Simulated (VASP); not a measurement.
Write the native input for VASP 6.6.1 that does the following.

```
Task                   : relaxation of the atoms
Functional             : r2SCAN
Potentials or basis    : VASP PAW PBE potentials, release 64 (Sn_d, Ir)
Cutoff                 : 520 eV
k mesh                 : 9 × 9 × 9
Occupations            : fermi-dirac, width 0.1 eV
Spin                   : no spin polarisation
Dipole correction      : no
Further INCAR settings : ALGO = Normal; EDIFF = 1e-07; IBRION = 2; EDIFFG = -0.01; NSW = 50
```

The system is Sn2Ir.

```xyz
3
Lattice="0.0000 3.1189 3.1189 3.1189 0.0000 3.1189 3.1189 3.1189 0.0000" Properties=species:S:1:pos:R:3 pbc="T T T"
Sn    1.5594    1.5594    1.5594
Sn    4.6783    4.6783    4.6783
Ir    0.0000    0.0000    0.0000
```

These files were run (other wordings do the same):

POSCAR

```
Sn2Ir
1.0
    0.0000000000      3.1188973700      3.1188973700
    3.1188973700      0.0000000000      3.1188973700
    3.1188973700      3.1188973700      0.0000000000
Sn Ir
2 1
Direct
    0.2500000000      0.2500000000      0.2500000000
    0.7500000000      0.7500000000      0.7500000000
    0.0000000000      0.0000000000      0.0000000000
```

INCAR.step1

```
PREC     = Accurate       # precision mode
ENCUT    = 520            # plane-wave cutoff, eV
ISMEAR   = -1             # smearing method
SIGMA    = 0.1            # smearing width, eV
LREAL    = F              # projectors in reciprocal space
LASPH    = T              # aspherical terms in the spheres
NELM     = 100            # most SCF steps
GGA      = PE             # functional
ALGO     = Normal         # electronic algorithm
EDIFF    = 1E-4           # SCF threshold, eV
LWAVE    = T              # write WAVECAR
LCHARG   = F              # write CHGCAR
```

INCAR.step2

```
PREC     = Accurate       # precision mode
ENCUT    = 520            # plane-wave cutoff, eV
EDIFF    = 1E-7           # SCF threshold, eV
ISMEAR   = -1             # smearing method
SIGMA    = 0.1            # smearing width, eV
LREAL    = F              # projectors in reciprocal space
LASPH    = T              # aspherical terms in the spheres
NELM     = 100            # most SCF steps
ALGO     = Normal         # electronic algorithm
ISIF     = 2              # what is computed and relaxed
LWAVE    = F              # write WAVECAR
LCHARG   = F              # write CHGCAR
METAGGA  = R2SCAN         # meta-GGA
LMIXTAU  = T            
IBRION   = 2              # ionic algorithm
NSW      = 50             # ionic steps
EDIFFG   = -0.01          # ionic threshold
ISTART   = 1
```

KPOINTS

```
regular mesh
0
Gamma
  9 9 9
```

Potentials or basis: VASP PAW PBE potentials, release 64 (Sn_d, Ir).

Launch:

```sh
$ cat potpaw_PBE.64/Sn_d/POTCAR potpaw_PBE.64/Ir/POTCAR > POTCAR
$ cp INCAR.step1 INCAR
$ mpirun -np 1 vasp_std > vasp.out
$ cp INCAR.step2 INCAR
$ mpirun -np 1 vasp_std > vasp.out
```

It gave:

| Quantity | Value |
| --- | --- |
| Pressure after relaxing | 9.7 GPa |
| Band gap on the k mesh | zero (an odd number of electrons rules out a gap without spin polarisation) |

Caveat: the relaxation stopped at its first step, so nothing moved; the PAW data sets were made with another functional, which shifts forces and pressure a little; spin-orbit coupling is left out, which moves the levels of the heavy elements.

Wall time 4.5 min on 1 thread of Intel Xeon 8259CL (shared host), peak memory 0.25 GiB.
